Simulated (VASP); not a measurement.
# AsP (R3m) in VASP: further runs

AsP is run at these levels: PBEsol; tasks: single point.

Everything below comes from runs of VASP 6.6.1. Logs are shortened: lines on timing, memory, paths and dates and some standing lists are left out, and cuts for length are marked.

**1. The cell of the first run**

It takes space group R3m (No. 160, trigonal). Conventional cell: a = 3.584 Å, b = 3.584 Å, c = 9.705 Å, α = 90.00°, β = 90.00°, γ = 120.00°. P (site symmetry 3m) has 6 As at 2.38 to 2.92 Å within 3.1 Å. Within 3.1 Å of As (site symmetry 3m) lie 6 P at 2.38 to 2.92 Å.

**2. Single point, PBEsol**

The input, INCAR:

```
SYSTEM = AsP
PREC = Accurate ; ENCUT = 520
EDIFF = 1E-6 ; ISMEAR = -1
SIGMA = 0.05 ; LREAL = .FALSE.
LASPH = .TRUE. ; NELM = 100
ALGO = Normal ; ISIF = 2
LWAVE = .FALSE. ; LCHARG = .TRUE.
GGA = PS ; LELF = .TRUE.
LVHAR = .TRUE. ; NBANDS = 12
```

The input, KPOINTS:

```
regular mesh
0
G
  6 6 6
  0 0 0
```

The input, POSCAR:

```
AsP
1.0
    1.7921232940      1.0346827872      3.2350978979
   -1.7921232940      1.0346827872      3.2350978979
    0.0000000000     -2.0693655745      3.2350978979
P As
1 1
Direct
    0.7725230000      0.7725230000      0.7725230000
    0.2274770000      0.2274770000      0.2274770000
```

Potentials or basis: VASP PAW PBE potentials, release 64 (P, As).

Started as:

```
$ cat potpaw_PBE.64/P/POTCAR potpaw_PBE.64/As/POTCAR > POTCAR
$ mpirun -np 1 vasp_std > vasp.out
```

OUTCAR:

```text
SYSTEM = AsP
   PREC = Accurate
   ENCUT = 520
   EDIFF = 1E-6
   ISMEAR = -1
   LREAL = .FALSE.
   LASPH = .TRUE.
   NELM = 100
   ISIF = 2
   GGA = PS

 ion  position               nearest neighbor table
   1  0.773  0.773  0.773-   2 2.38   2 2.38   2 2.38   2 2.92   2 2.92   2 2.92
   2  0.227  0.227  0.227-   1 2.38   1 2.38   1 2.38   1 2.92   1 2.92   1 2.92

  LATTYP: Found a trigonal (rhomboedric) cell.
 ALAT       =     3.8403297749
 COS(alpha) =     0.5644593185

  Lattice vectors:

 A1 = (   1.7921232940,   1.0346827872,   3.2350978979)
 A2 = (  -1.7921232940,   1.0346827872,   3.2350978979)
 A3 = (   0.0000000000,  -2.0693655745,   3.2350978979)

Analysis of symmetry for initial positions (statically):
=====================================================================
 Subroutine PRICEL returns:
 Original cell was already a primitive cell.

 Routine SETGRP: Setting up the symmetry group for a
 trigonal (rhombohedral) supercell.

 Subroutine GETGRP returns: Found  6 space group operations
 (whereof  6 operations were pure point group operations)
 out of a pool of 12 trial point group operations.

The static configuration has the point symmetry C_3v.

Analysis of symmetry for dynamics (positions and initial velocities):
=====================================================================
 Subroutine PRICEL returns:
 Original cell was already a primitive cell.

 Routine SETGRP: Setting up the symmetry group for a
 trigonal (rhombohedral) supercell.

 Subroutine GETGRP returns: Found  6 space group operations
 (whereof  6 operations were pure point group operations)
 out of a pool of 12 trial point group operations.

The dynamic configuration has the point symmetry C_3v.

 Subroutine INISYM returns: Found  6 space group operations
 (whereof  6 operations are pure point group operations),
 and found     1 'primitive' translations

----------------------------------------------------------------------------------------

                                     Primitive cell

  volume of cell :      35.9926

  direct lattice vectors                    reciprocal lattice vectors
     1.792123294  1.034682787  3.235097898     0.278998661  0.161079965  0.103036552
    -1.792123294  1.034682787  3.235097898    -0.278998661  0.161079965  0.103036552
     0.000000000 -2.069365574  3.235097898     0.000000000 -0.322159929  0.103036552

  length of vectors
[... 85 lines left out ...]
   NSW    =      0    number of steps for IOM
   IBRION =     -1    ionic relax: 0-MD 1-quasi-New 2-CG
   NFREE  =      0    steps in history (QN), initial steepest desc. (CG)
   ISIF   =      2    stress and relaxation
   ISYM   =      2    0-nonsym 1-usesym 2-fastsym
   POTIM  = 0.5000    time-step for ionic-motion
   TEBEG  =    0.0;   TEEND  =   0.0 temperature during run
   PSTRESS=    0.0 pullay stress
   NELECT =      10.0000    total number of electrons
   NUPDOWN=      -1.0000    fix difference up-down
   EMIN   =  10.00;   EMAX   =-10.00  energy-range for DOS
   EFERMI =   0.00;   METHOD = LEGACY
   ISMEAR =    -1;   SIGMA  =   0.05  broadening in eV -4-tet -1-fermi 0-gaus
   EFERMI_NEDOS =   21; number of points for ismear=-14 and -15
   IALGO  =     38    algorithm
   IMIX   =      4    mixing-type and parameters
     AMIX     =   0.40;   BMIX     =  1.00
     AMIX_MAG =   1.60;   BMIX_MAG =  1.00
  volume/ion in A,a.u.               =      18.00       121.45
  Fermi-wavevector in a.u.,A,eV,Ry     =   1.068243  2.018687 15.526207  1.141144
  Thomas-Fermi vector in A             =   2.203885
   LORBIT       =      0    0 simple, 1 ext, 2 COOP (PROOUT), +10 PAW based schemes
   GGA     = PS    functional components
   LHFCALC =     F    Hartree Fock is set to
   AEXX    =    0.0000 exact exchange contribution
   IVDW    =     0    specifies the selected vdW correction
   LEPSILON=     F    determine dielectric tensor
   LRPA    =     F    only Hartree local field effects (RPA)
 non-spin polarized calculation
  energy-cutoff  :      520.00
  volume of cell :       35.99
 maximum number of plane-waves:       996
 NGX is ok and might be reduce to    30
   NGX = 15   NGY = 15   NGZ = 15

 number of electron      10.0000000 magnetization

 Free energy of the ion-electron system (eV)
  ---------------------------------------------------
  ext. energy  EPLUGINS =         0.00000000
  ---------------------------------------------------
  free energy    TOTEN  =       -10.81167230 eV

  energy without entropy =      -10.80957529  energy(sigma->0) =      -10.81062379

 E-fermi :   7.6185     XC(G=0): -10.6605

 val. band max:        7.6159767008   @ k =   0.5000   0.5000   0.5000
 cond. band min:       7.7741389243   @ k =   0.3333   0.1667   0.1667
 fundamental gap:      0.1581622235
 Fermi energy:         7.6185405800

 k-point     1 :       0.0000    0.0000    0.0000
  band No.  band energies     occupation
      1      -8.6349      2.00000
      2       3.0136      2.00000
      3       4.6251      2.00000
      4       4.8953      2.00000
      5       4.8953      2.00000
      6       9.0202      0.00000
      7      10.3709      0.00000
      8      10.3709      0.00000
      9      13.5980      0.00000
     10      13.5980      0.00000
     11      14.5683      0.00000
     12      15.4004      0.00000
[... 331 lines left out ...]
 k-point    24 :      -0.3333    0.5000    0.1667
  band No.  band energies     occupation
      1      -4.9764      2.00000
      2      -2.8816      2.00000
      3       0.3115      2.00000
      4       1.3848      2.00000
      5       4.9734      2.00000
      6       9.6701      0.00000
      7      10.8878      0.00000
      8      14.2928      0.00000
      9      14.6167      0.00000
     10      16.1927      0.00000
     11      19.3478      0.00000
     12      20.3457      0.00000

 [... further k-points ...]
[... 5 lines left out ...]
  --------------------------------------------------------------------------------------
  -------------------------------------------------------------------------------------
  Total        0.9357463      0.9357461      0.6471629      0.0000000     -0.0000000      0.0000000
  in kB       41.6538255     41.6538191     28.8078192      0.0000000     -0.0000000      0.0000000
  external PRESSURE =      37.3718213 kB  Pullay stress =       0.0000000 kB

 VOLUME and BASIS-vectors are now :
 -----------------------------------------------------------------------------
  energy-cutoff  :      520.00
  volume of cell :       35.99
      direct lattice vectors                 reciprocal lattice vectors
     1.792123294  1.034682787  3.235097898     0.278998661  0.161079965  0.103036552
    -1.792123294  1.034682787  3.235097898    -0.278998661  0.161079965  0.103036552
     0.000000000 -2.069365574  3.235097898     0.000000000 -0.322159929  0.103036552

 POSITION                                       TOTAL-FORCE (eV/Angst)
 -----------------------------------------------------------------------------------
      0.00000     -0.00000      7.49756         0.000000      0.000000     -0.457673
      0.00000     -0.00000      2.20773         0.000000     -0.000000      0.457673
 -----------------------------------------------------------------------------------
    total drift:                                0.000000     -0.000000     -0.000263

  FREE ENERGIE OF THE ION-ELECTRON SYSTEM (eV)
  ---------------------------------------------------
  free  energy   TOTEN  =       -10.8116722985 eV

  energy  without entropy=      -10.8095752855  energy(sigma->0) =      -10.81062379
```

OSZICAR:

```text
N       E                     dE             d eps       ncg     rms          rms(c)
DAV:   1     0.240788454364E+02    0.24079E+02   -0.43834E+03   768   0.708E+02
DAV:   2    -0.945164772474E+01   -0.33530E+02   -0.32281E+02   972   0.114E+02
DAV:   3    -0.108630014847E+02   -0.14114E+01   -0.14051E+01   984   0.228E+01
DAV:   4    -0.108705785177E+02   -0.75770E-02   -0.75759E-02   876   0.194E+00
DAV:   5    -0.108706212761E+02   -0.42758E-04   -0.42758E-04   980   0.155E-01    0.522E+00
DAV:   6    -0.108269132168E+02    0.43708E-01   -0.63539E-02   876   0.995E-01    0.314E+00
DAV:   7    -0.108121487691E+02    0.14764E-01   -0.23414E-02   952   0.804E-01    0.459E-01
DAV:   8    -0.108116458914E+02    0.50288E-03   -0.23960E-03   888   0.241E-01    0.825E-02
DAV:   9    -0.108116710578E+02   -0.25166E-04   -0.16368E-04   960   0.819E-02    0.444E-02
DAV:  10    -0.108116714030E+02   -0.34518E-06   -0.12050E-05   916   0.175E-02    0.107E-02
DAV:  11    -0.108116722985E+02   -0.89549E-06   -0.29593E-06   880   0.978E-03
   1 F= -.10811672E+02 E0= -.10810624E+02  d E =-.209701E-02
```

It took 23 s on 1 thread of AMD EPYC 7R13, shared host; peak memory 0.14 GiB.

What came out:

```yaml
Free_energy: -10.8117 eV
Pressure: 3.7 GPa
Largest_force: 0.458 eV/Å
Band_gap_on_the_k_mesh: zero (bands 5 and 6 overlap by 0.65 eV)
```

Forces in eV/Å, atoms in the order of the input:
```
P    0.000  0.000 -0.458
As   0.000  0.000  0.458
```

Levels at points of the mesh, in eV from the Fermi level:
```tsv
k point	band 1	band 2	band 3	band 4	band 5	band 6	band 7	band 8	band 9	band 10
(0.00, 0.00, 0.00)	-16.25	-4.60	-2.99	-2.72	-2.72	1.40	2.75	2.75	5.98	5.98
(0.50, 0.00, 0.00)	-13.08	-11.82	-3.54	-3.18	-0.57	-0.49	-0.01	0.65	9.04	9.38
(0.50, 0.50, 0.00)	-12.89	-9.99	-6.89	-5.16	-5.15	0.48	5.90	7.13	8.03	9.74
(0.50, 0.50, 0.50)	-14.46	-10.81	-2.52	-2.52	-0.49	0.00	0.00	1.88	8.28	9.79
```

Caveat: the cell is squeezed below the rest volume of this level; the PAW data sets were made with another functional, which shifts forces and pressure a little.

**3. Single point, PBEsol**

This run uses another cell than the first one, of 18.78 Å³/atom.

The input, INCAR:

```
SYSTEM = AsP
ALGO     = Normal         ! electronic algorithm
EDIFF    = 1E-7           ! SCF threshold, eV
ENCUT    = 520            ! plane-wave cutoff, eV
GGA      = PS             ! functional
ISIF     = 2              ! what is computed and relaxed
ISMEAR   = -1             ! smearing method
LASPH    = .TRUE.         ! aspherical terms in the spheres
LCHARG   = .FALSE.        ! write CHGCAR
LREAL    = .FALSE.        ! projectors in reciprocal space
LWAVE    = .FALSE.        ! write WAVECAR
NBANDS   = 12             ! bands
NELM     = 80             ! most SCF steps
PREC     = Accurate       ! precision mode
SIGMA    = 0.05           ! smearing width, eV
```

The input, KPOINTS:

```
k-points
0
G
  6 6 6
  0 0 0
```

The input, POSCAR:

```
AsP
1.0
    1.8177285148      1.0494659672      3.2813198270
   -1.8177285148      1.0494659672      3.2813198270
    0.0000000000     -2.0989319344      3.2813198270
P As
1 1
Direct
    0.7725230000      0.7725230000      0.7725230000
    0.2274770000      0.2274770000      0.2274770000
```

Potentials or basis: VASP PAW PBE potentials, release 64 (P, As).

Started as:

```
$ cat potpaw_PBE.64/P/POTCAR potpaw_PBE.64/As/POTCAR > POTCAR
$ mpirun -np 1 vasp_std > vasp.out
```

OUTCAR:

```text
SYSTEM = AsP
   EDIFF = 1E-7
   ENCUT = 520
   GGA = PS
   ISIF = 2
   ISMEAR = -1
   LASPH = .TRUE.
   LREAL = .FALSE.
   NELM = 80
   PREC = Accurate

 ion  position               nearest neighbor table
   1  0.773  0.773  0.773-   2 2.42   2 2.42   2 2.42
   2  0.227  0.227  0.227-   1 2.42   1 2.42   1 2.42

  LATTYP: Found a trigonal (rhomboedric) cell.
 ALAT       =     3.8951990420
 COS(alpha) =     0.5644593185

  Lattice vectors:

 A1 = (   1.8177285148,   1.0494659672,   3.2813198270)
 A2 = (  -1.8177285148,   1.0494659672,   3.2813198270)
 A3 = (   0.0000000000,  -2.0989319344,   3.2813198270)

Analysis of symmetry for initial positions (statically):
=====================================================================
 Subroutine PRICEL returns:
 Original cell was already a primitive cell.

 Routine SETGRP: Setting up the symmetry group for a
 trigonal (rhombohedral) supercell.

 Subroutine GETGRP returns: Found  6 space group operations
 (whereof  6 operations were pure point group operations)
 out of a pool of 12 trial point group operations.

The static configuration has the point symmetry C_3v.

Analysis of symmetry for dynamics (positions and initial velocities):
[... 165 lines left out ...]

 k-point     1 :       0.0000    0.0000    0.0000
  band No.  band energies     occupation
      1      -8.7525      2.00000
      2       2.2077      2.00000
      3       4.2230      2.00000
      4       4.4542      2.00000
      5       4.4542      2.00000
      6       8.4856      0.00000
      7       9.7809      0.00000
      8       9.7809      0.00000
      9      13.0882      0.00000
     10      13.0882      0.00000
     11      13.9704      0.00000
     12      14.8730      0.00000
[... 331 lines left out ...]
 k-point    24 :      -0.3333    0.5000    0.1667
  band No.  band energies     occupation
      1      -5.2869      2.00000
      2      -3.2541      2.00000
      3       0.0864      2.00000
      4       1.1319      2.00000
      5       4.5080      2.00000
      6       9.0882      0.00000
      7      10.3903      0.00000
      8      13.5374      0.00000
      9      13.8184      0.00000
     10      15.4878      0.00000
     11      18.6091      0.00000
     12      19.6549      0.00000

 [... further k-points ...]
[... 5 lines left out ...]
  --------------------------------------------------------------------------------------
  -------------------------------------------------------------------------------------
  Total       -0.0422088     -0.0422088     -0.0760671      0.0000000      0.0000000      0.0000000
  in kB       -1.8005946     -1.8005944     -3.2449659      0.0000000      0.0000000      0.0000000
  external PRESSURE =      -2.2820516 kB  Pullay stress =       0.0000000 kB

 VOLUME and BASIS-vectors are now :
 -----------------------------------------------------------------------------
  energy-cutoff  :      520.00
  volume of cell :       37.56
      direct lattice vectors                 reciprocal lattice vectors
     1.817728515  1.049465967  3.281319827     0.275068579  0.158810930  0.101585140
    -1.817728515  1.049465967  3.281319827    -0.275068579  0.158810930  0.101585140
     0.000000000 -2.098931934  3.281319827     0.000000000 -0.317621861  0.101585140

 POSITION                                       TOTAL-FORCE (eV/Angst)
 -----------------------------------------------------------------------------------
      0.00000      0.00000      7.60469         0.000000      0.000000     -0.152335
      0.00000      0.00000      2.23927         0.000000      0.000000      0.152335
 -----------------------------------------------------------------------------------
    total drift:                                0.000000     -0.000000      0.000083

  FREE ENERGIE OF THE ION-ELECTRON SYSTEM (eV)
  ---------------------------------------------------
  free  energy   TOTEN  =       -10.8280409467 eV

  energy  without entropy=      -10.8251009061  energy(sigma->0) =      -10.82657093
```

Run time: 23 s. Hardware: 1 thread of AMD EPYC 7R13, shared host; peak memory 0.14 GiB.

What came out:

- Free energy: -10.8280 eV
- Pressure: -0.2 GPa
- Largest force: 0.152 eV/Å
- Band gap on the k mesh: zero (bands 5 and 6 overlap by 0.51 eV)

Forces on the atoms (eV/Å):
```
P    0.000  0.000 -0.152
As   0.000  0.000  0.152
```

Levels at points of the mesh, in eV from the Fermi level:
```
           k point  band 3  band 4  band 5  band 6  band 7  band 8
(0.00, 0.00, 0.00)   -2.84   -2.60   -2.60    1.43    2.72    2.72
(0.50, 0.00, 0.00)   -3.37   -3.03   -0.56   -0.46    0.03    0.72
(0.50, 0.50, 0.00)   -6.67   -4.92   -4.89    0.69    5.64    6.89
(0.50, 0.50, 0.50)   -2.39   -2.39   -0.60    0.08    0.08    1.75
```

Caveat: the PAW data sets were made with another functional, which shifts forces and pressure a little.

**4. Single point, PBEsol**

This run uses another cell than the first one, of 19.56 Å³/atom.

The input, INCAR:

```
SYSTEM = AsP
PREC     = Accurate       ! precision mode
ENCUT    = 520            ! plane-wave cutoff, eV
EDIFF    = 1E-6           ! SCF threshold, eV
ISMEAR   = -1             ! smearing method
SIGMA    = 0.05           ! smearing width, eV
LREAL    = .FALSE.        ! projectors in reciprocal space
LASPH    = .TRUE.         ! aspherical terms in the spheres
NELM     = 80             ! most SCF steps
ALGO     = Normal         ! electronic algorithm
ISIF     = 2              ! what is computed and relaxed
LWAVE    = .FALSE.        ! write WAVECAR
LCHARG   = .TRUE.         ! write CHGCAR
GGA      = PS             ! functional
LELF     = .TRUE.         ! ELF
LVHAR    = .TRUE.       
NBANDS   = 12             ! bands
```

The input, KPOINTS:

```
Automatic mesh
0
G
  6 6 6
  0 0 0
```

The input, POSCAR:

```
AsP
1.0
    1.8426320000      1.0638440000      3.3262750000
   -1.8426320000      1.0638440000      3.3262750000
    0.0000000000     -2.1276880000      3.3262750000
P As
1 1
Direct
    0.7725230000      0.7725230000      0.7725230000
    0.2274770000      0.2274770000      0.2274770000
```

Started as:

```
$ cat potpaw_PBE.64/P/POTCAR potpaw_PBE.64/As/POTCAR > POTCAR
$ mpirun -np 1 vasp_std > vasp.out
```

Run time: 28 s. Hardware: 1 thread of AMD EPYC 7R13, shared host; peak memory 0.14 GiB.

The run converged. Its results:

```yaml
Free_energy: -10.8100 eV
Pressure: -3.4 GPa
Largest_force: 0.125 eV/Å
Band_gap_on_the_k_mesh: zero (bands 5 and 6 overlap by 0.39 eV)
```

Forces on the atoms (eV/Å):
```
P    0.000  0.000  0.125
As   0.000  0.000 -0.125
```

Stress tensor (GPa, compression positive):
```
-3.62  0.00  0.00
 0.00 -3.62  0.00
 0.00  0.00 -3.00
```

Levels at points of the mesh, in eV from the Fermi level:
```csv
k point,band 1,band 2,band 3,band 4,band 5,band 6,band 7,band 8,band 9,band 10
"(0.00, 0.00, 0.00)",-15.35,-5.02,-2.63,-2.44,-2.44,1.50,2.74,2.74,6.14,6.14
"(0.50, 0.00, 0.00)",-12.46,-11.21,-3.15,-2.84,-0.51,-0.38,0.14,0.84,9.04,9.23
"(0.50, 0.50, 0.00)",-12.33,-9.56,-6.40,-4.64,-4.60,0.94,5.46,6.72,7.35,9.73
"(0.50, 0.50, 0.50)",-13.74,-10.20,-2.22,-2.22,-0.64,0.21,0.21,1.69,8.17,9.78
```

Caveat: the cell is stretched beyond the rest volume of this level; the PAW data sets were made with another functional, which shifts forces and pressure a little.

[end of part 1 of 2]
